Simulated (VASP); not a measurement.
Here is a VASP 6.6.1 calculation.

The input INCAR:

```
  ALGO = Normal
  EDIFF = 1E-6
  ENCUT = 500
  GGA = PS
  GGA_COMPAT = False
  ISIF = 2
  ISMEAR = -1
  LASPH = True
  LCHARG = False
  LREAL = False
  LWAVE = False
  NBANDS = 24
  NELM = 120
  PREC = Accurate
  SIGMA = 0.05
```

Contents of KPOINTS:

```
k-points
0
Gamma
  6 6 4
```

File POSCAR:

```
TePd
1.0
    4.1371690442      0.0000000000      0.0000000000
   -2.0685845221      3.5828934920      0.0000000000
    0.0000000000      0.0000000000      5.5820316658
Te Pd
2 2
Direct
    0.3333333333      0.6666666667      0.2500000000
    0.6666666667      0.3333333333      0.7500000000
    0.0000000000      0.0000000000      0.0000000000
    0.0000000000      0.0000000000      0.5000000000
```

Potentials or basis: VASP PAW PBE potentials, release 64 (Te, Pd).

Run with:

```console
$ cat potpaw_PBE.64/Te/POTCAR potpaw_PBE.64/Pd/POTCAR > POTCAR
$ mpirun -np 1 vasp_std > vasp.out
```

(1) Estimate the band gap on the k mesh.

(2) Estimate the pressure.

## Answers

(1) zero (bands 16 and 17 overlap by 1.37 eV).

(2) 1.8 GPa.

Caveat: the PAW data sets were made with another functional, which shifts forces and pressure a little; spin-orbit coupling is left out, which moves the levels of the heavy elements.

Cost: the PBEsol single point behind this (4 atoms in its input) needed 42 s on one MPI rank of Intel Xeon 8481C. The host was shared with other jobs.
